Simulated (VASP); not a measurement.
# Ti3Cl in VASP: single point with PBE

Aim: the single point of Ti3Cl with PBE.

Program: VASP 6.6.1. These are calculated values, not measurements. Logs are shortened: lines on timing, memory, paths and dates and some standing lists are left out, and cuts for length are marked.

**1. The cell of the first run**

The cell holds a slab with vacuum, 4 atoms: a = 2.908 Å, b = 2.908 Å, c = 19.306 Å, α = 90.00°, β = 90.00°, γ = 90.00°.

**2. Single point, PBE**

Contents of INCAR:

```
SYSTEM = Ti3Cl
PREC = Accurate
ENCUT = 400
EDIFF = 1E-6
ISMEAR = 0
SIGMA = 0.1
LREAL = .False.
LASPH = .True.
NELM = 120
ALGO = Normal
ISIF = 2
LWAVE = .False.
LCHARG = .False.
LDIPOL = .True.
IDIPOL = 3
DIPOL = 0.5 0.5 0.355
GGA = PE
NBANDS = 30
GGA_COMPAT = .False.
NELMDL = -8
```

Contents of KPOINTS:

```
regular mesh
0
Gamma
  9 9 1
  0 0 0
```

Contents of POSCAR:

```
Ti3Cl
1.0
    2.9075446952      0.0000000000      0.0000000000
    0.0000000000      2.9075446952      0.0000000000
    0.0000000000      0.0000000000     19.3059824261
Ti Cl
3 1
Direct
    0.5000000000      0.5000000000      0.2071896634
    0.0000000000      0.0000000000      0.3057583540
    0.5000000000      0.5000000000      0.4043297178
    0.5000000000      1.0000000000      0.5007437685
```

Potentials or basis: VASP PAW PBE potentials, release 64 (Ti_sv, Cl).

Launch:

```bash
cat potpaw_PBE.64/Ti_sv/POTCAR potpaw_PBE.64/Cl/POTCAR > POTCAR
mpirun -np 1 vasp_std > vasp.out
```

OUTCAR:

```text
SYSTEM = Ti3Cl
   PREC = Accurate
   ENCUT = 400
   EDIFF = 1E-6
   ISMEAR = 0
   LREAL = .False.
   LASPH = .True.
   NELM = 120
   ISIF = 2
   GGA = PE
   NELMDL = -8

 ion  position               nearest neighbor table
   1  0.500  0.500  0.207-   2 2.80   2 2.80   2 2.80   2 2.80
   2  0.000  0.000  0.306-   1 2.80   1 2.80   1 2.80   1 2.80   3 2.80   3 2.80   3 2.80   3 2.80

   3  0.500  0.500  0.404-   4 2.36   4 2.36   2 2.80   2 2.80   2 2.80   2 2.80
   4  0.500  0.000  0.501-   3 2.36   3 2.36

  LATTYP: Found a simple tetragonal cell.
 ALAT       =     2.9075446952
 C/A-ratio  =     6.6399606713

  Lattice vectors:

 A1 = (   2.9075446952,   0.0000000000,   0.0000000000)
 A2 = (   0.0000000000,   2.9075446952,   0.0000000000)
 A3 = (   0.0000000000,   0.0000000000,  19.3059824261)

Analysis of symmetry for initial positions (statically):
=====================================================================
 Subroutine PRICEL returns:
 Original cell was already a primitive cell.

 Routine SETGRP: Setting up the symmetry group for a
 simple tetragonal supercell.

 Subroutine GETGRP returns: Found  4 space group operations
 (whereof  4 operations were pure point group operations)
 out of a pool of 16 trial point group operations.

The static configuration has the point symmetry C_2v.

Analysis of symmetry for dynamics (positions and initial velocities):
=====================================================================
 Subroutine PRICEL returns:
 Original cell was already a primitive cell.

 Routine SETGRP: Setting up the symmetry group for a
 simple tetragonal supercell.

 Subroutine GETGRP returns: Found  4 space group operations
 (whereof  4 operations were pure point group operations)
 out of a pool of 16 trial point group operations.

The dynamic configuration has the point symmetry C_2v.

 Subroutine INISYM returns: Found  4 space group operations
 (whereof  4 operations are pure point group operations),
 and found     1 'primitive' translations

----------------------------------------------------------------------------------------

                                     Primitive cell

  volume of cell :     163.2092

  direct lattice vectors                    reciprocal lattice vectors
     2.907544695  0.000000000  0.000000000     0.343932804  0.000000000  0.000000000
     0.000000000  2.907544695  0.000000000     0.000000000  0.343932804  0.000000000
     0.000000000  0.000000000 19.305982426     0.000000000  0.000000000  0.051797416

  length of vectors
     2.907544695  2.907544695 19.305982426     0.343932804  0.343932804  0.051797416

  position of ions in fractional coordinates (direct lattice)
     0.500000000  0.500000000  0.207189663
     0.000000000  0.000000000  0.305758354
     0.500000000  0.500000000  0.404329718
     0.500000000  0.000000000  0.500743769

  ion indices of the primitive-cell ions
   primitive index   ion index
                 1           1
                 2           2
                 3           3
                 4           4

----------------------------------------------------------------------------------------

 KPOINTS: regular mesh

Automatic generation of k-mesh.
 Grid dimensions read from file:
 generate k-points for:    9    9    1

 Generating k-lattice:

  Cartesian coordinates                     Fractional coordinates (reciprocal lattice)
     0.038214756  0.000000000  0.000000000     0.111111111  0.000000000  0.000000000
     0.000000000  0.038214756  0.000000000     0.000000000  0.111111111  0.000000000
     0.000000000  0.000000000  0.051797416     0.000000000  0.000000000  1.000000000

  Length of vectors
     0.038214756  0.038214756  0.051797416

  Shift w.r.t. Gamma in fractional coordinates (k-lattice)
     0.000000000  0.000000000  0.000000000

 Subroutine IBZKPT returns following result:
 ===========================================

 Found     25 irreducible k-points:

 Following reciprocal coordinates:
            Coordinates               Weight
  0.000000  0.000000  0.000000      1.000000
  0.111111  0.000000  0.000000      2.000000
  0.000000  0.111111  0.000000      2.000000
  0.222222  0.000000  0.000000      2.000000
  0.000000  0.222222  0.000000      2.000000
  0.333333  0.000000  0.000000      2.000000
[... 16 lines left out ...]
  0.444444  0.333333  0.000000      4.000000
 -0.333333  0.444444  0.000000      4.000000
   k-points           NKPTS =     25   k-points in BZ     NKDIM =     25   number of bands    NBANDS=     30
   number of dos      NEDOS =    301   number of ions     NIONS =      4
   total plane-waves  NPLWV =  50400
   dimension x,y,z NGX =    20 NGY =   20 NGZ =  126
   dimension x,y,z NGXF=    40 NGYF=   40 NGZF=  252
   ions per type =               3   1
   NGX,Y,Z   is equivalent  to a cutoff of  11.44, 11.44, 10.85 a.u.
   NGXF,Y,Z  is equivalent  to a cutoff of  22.87, 22.87, 21.70 a.u.
 SYSTEM =  Ti3Cl
   PREC   = accura    normal or accurate (medium, high low for compatibility)
   ISTART =      0    job   : 0-new  1-cont  2-samecut
   ICHARG =      2    charge: 1-file 2-atom 10-const
   ISPIN  =      1    spin polarized calculation?
   LNONCOLLINEAR =      F non collinear calculations
   LSORBIT =      F    spin-orbit coupling
   LASPH  =      T    aspherical Exc in radial PAW
   ENCUT  =  400.0 eV  29.40 Ry    5.42 a.u.   4.74  4.74 31.48*2*pi/ulx,y,z
   NELM   =    120;   NELMIN=  2; NELMDL= -8     # of ELM steps
   EDIFF  = 0.1E-05   stopping-criterion for ELM
   LREAL  =      F    real-space projection
   EDIFFG = 0.1E-04   stopping-criterion for IOM
   NSW    =      0    number of steps for IOM
   IBRION =     -1    ionic relax: 0-MD 1-quasi-New 2-CG
   NFREE  =      0    steps in history (QN), initial steepest desc. (CG)
   ISIF   =      2    stress and relaxation
   ISYM   =      2    0-nonsym 1-usesym 2-fastsym
   POTIM  = 0.5000    time-step for ionic-motion
   TEBEG  =    0.0;   TEEND  =   0.0 temperature during run
   PSTRESS=    0.0 pullay stress
   NELECT =      43.0000    total number of electrons
   NUPDOWN=      -1.0000    fix difference up-down
   EMIN   =  10.00;   EMAX   =-10.00  energy-range for DOS
   EFERMI =   0.00;   METHOD = LEGACY
   ISMEAR =     0;   SIGMA  =   0.10  broadening in eV -4-tet -1-fermi 0-gaus
   EFERMI_NEDOS =   21; number of points for ismear=-14 and -15
   IALGO  =     38    algorithm
   IMIX   =      4    mixing-type and parameters
     AMIX     =   0.40;   BMIX     =  1.00
     AMIX_MAG =   1.60;   BMIX_MAG =  1.00
  volume/ion in A,a.u.               =      40.80       275.35
  Fermi-wavevector in a.u.,A,eV,Ry     =   1.049501  1.983269 14.986161  1.101452
  Thomas-Fermi vector in A             =   2.184466
   LORBIT       =      0    0 simple, 1 ext, 2 COOP (PROOUT), +10 PAW based schemes
   GGA     = PE    functional components
   LHFCALC =     F    Hartree Fock is set to
   AEXX    =    0.0000 exact exchange contribution
   IVDW    =     0    specifies the selected vdW correction
   LEPSILON=     F    determine dielectric tensor
   LRPA    =     F    only Hartree local field effects (RPA)
 non-spin polarized calculation
 Gauss-broadening in eV      SIGMA  =   0.10
  energy-cutoff  :      400.00
  volume of cell :      163.21
 maximum number of plane-waves:      2987
   NGX =  9   NGY =  9   NGZ = 63

 dipolmoment           0.000000      0.000000     -0.004641 electrons x Angstroem

 number of electron      43.0000022 magnetization

 dipolmoment           0.000000      0.000000      0.067603 electrons x Angstroem

 Free energy of the ion-electron system (eV)
  ---------------------------------------------------
  ext. energy  EPLUGINS =         0.00000000
  ---------------------------------------------------
  free energy    TOTEN  =       -25.83987069 eV

  energy without entropy =      -25.80185306  energy(sigma->0) =      -25.82086188

 E-fermi :   0.7257     XC(G=0):  -5.5097

 val. band max:        0.7127561818   @ k =   0.3333   0.0000   0.0000
 cond. band min:       0.7476030371   @ k =   0.1111   0.0000   0.0000
 fundamental gap:      0.0348468553
 Fermi energy:         0.7257438140

 k-point     1 :       0.0000    0.0000    0.0000
  band No.  band energies     occupation
      1     -56.0774      2.00000
      2     -56.0547      2.00000
      3     -55.6063      2.00000
      4     -32.5157      2.00000
      5     -32.4083      2.00000
      6     -32.1941      2.00000
[... 22 lines left out ...]
     29       3.1997      0.00000
     30       3.2890      0.00000

 k-point     2 :       0.1111    0.0000    0.0000
  band No.  band energies     occupation
      1     -56.0709      2.00000
      2     -56.0497      2.00000
      3     -55.6032      2.00000
      4     -32.5041      2.00000
      5     -32.4167      2.00000
      6     -32.2372      2.00000
[... 22 lines left out ...]
     29       3.1763      0.00000
     30       3.3916      0.00000

 k-point     3 :       0.0000    0.1111    0.0000
  band No.  band energies     occupation
      1     -56.0708      2.00000
      2     -56.0496      2.00000
      3     -55.6032      2.00000
      4     -32.5028      2.00000
      5     -32.4155      2.00000
      6     -32.1880      2.00000
[... 22 lines left out ...]
     29       3.1692      0.00000
     30       3.4057      0.00000

 k-point     4 :       0.2222    0.0000    0.0000
  band No.  band energies     occupation
      1     -56.0548      2.00000
      2     -56.0365      2.00000
      3     -55.5956      2.00000
      4     -32.4841      2.00000
      5     -32.4409      2.00000
      6     -32.3410      2.00000
[... 22 lines left out ...]
     29       2.9363      0.00000
     30       3.2146      0.00000

 k-point     5 :       0.0000    0.2222    0.0000
  band No.  band energies     occupation
      1     -56.0542      2.00000
      2     -56.0364      2.00000
      3     -55.5957      2.00000
      4     -32.4789      2.00000
      5     -32.4354      2.00000
      6     -32.3018      2.00000
[... 22 lines left out ...]
     29       2.9698      0.00000
     30       3.1259      0.00000
[... 526 lines left out ...]
     29       3.6045      0.00000
     30       4.0889      0.00000

 k-point    22 :       0.3333    0.3333    0.0000
  band No.  band energies     occupation
      1     -56.0034      2.00000
      2     -55.9897      2.00000
      3     -55.5599      2.00000
      4     -32.4575      2.00000
      5     -32.4336      2.00000
      6     -32.4084      2.00000
[... 22 lines left out ...]
     29       3.7207      0.00000
     30       3.8347      0.00000

 k-point    23 :       0.4444    0.3333    0.0000
  band No.  band energies     occupation
      1     -55.9939      2.00000
      2     -55.9803      2.00000
      3     -55.5517      2.00000
      4     -32.5255      2.00000
      5     -32.4557      2.00000
      6     -32.4146      2.00000
[... 22 lines left out ...]
     29       3.7765      0.00000
     30       4.2457      0.00000

 k-point    24 :      -0.3333    0.4444    0.0000
  band No.  band energies     occupation
      1     -55.9936      2.00000
      2     -55.9803      2.00000
      3     -55.5517      2.00000
      4     -32.4952      2.00000
      5     -32.4689      2.00000
      6     -32.4501      2.00000
[... 22 lines left out ...]
     29       3.8517      0.00000
     30       4.2214      0.00000

 [... further k-points ...]

------------------------ aborting loop because EDIFF is reached ----------------------------------------

 vacuum level on the upper side and lower side of the slab       (xc-potential included)         0.490        -0.941

  FORCE on cell =-STRESS in cart. coord.  units (eV):
  Direction    XX          YY          ZZ          XY          YZ          ZX
  --------------------------------------------------------------------------------------
  -------------------------------------------------------------------------------------
  Total        2.8026033      3.1171111      1.0597633      0.0000000      0.0000000      0.0000000
  in kB       27.5123384     30.5997693     10.4033867      0.0000000      0.0000000      0.0000000
  external PRESSURE =      22.8384981 kB  Pullay stress =       0.0000000 kB

 VOLUME and BASIS-vectors are now :
 -----------------------------------------------------------------------------
  energy-cutoff  :      400.00
  volume of cell :      163.21
      direct lattice vectors                 reciprocal lattice vectors
     2.907544695  0.000000000  0.000000000     0.343932804  0.000000000  0.000000000
     0.000000000  2.907544695  0.000000000     0.000000000  0.343932804  0.000000000
     0.000000000  0.000000000 19.305982426     0.000000000  0.000000000  0.051797416

 POSITION                                       TOTAL-FORCE (eV/Angst)
 -----------------------------------------------------------------------------------
      1.45377      1.45377      4.00000         0.000000      0.000000      0.047129
      0.00000      0.00000      5.90297         0.000000      0.000000     -0.780610
      1.45377      1.45377      7.80598         0.000000      0.000000      0.698487
      1.45377      0.00000      9.66735         0.000000      0.000000      0.034995
 -----------------------------------------------------------------------------------
    total drift:                               -0.000000      0.000000      0.000844

  FREE ENERGIE OF THE ION-ELECTRON SYSTEM (eV)
  ---------------------------------------------------
  free  energy   TOTEN  =       -25.8398706920 eV

  energy  without entropy=      -25.8018530617  energy(sigma->0) =      -25.82086188

 vacuum level on the upper side and lower side of the slab         5.720         4.207
```

Wall time 2.5 min (1 thread of Intel Xeon (Emerald Rapids), shared host); peak memory 0.25 GiB.

What came out:

```
Free energy            : -25.8399 eV
Largest force          : 0.781 eV/Å
Band gap on the k mesh : zero (an odd number of electrons rules out a gap without spin polarisation)
```

Forces in eV/Å, atoms in the order of the input:
```
Ti   0.000  0.000  0.047
Ti   0.000  0.000 -0.781
Ti   0.000  0.000  0.698
Cl   0.000  0.000  0.035
```

The gap in the log of VASP goes by the Fermi energy; the results here count the filled bands.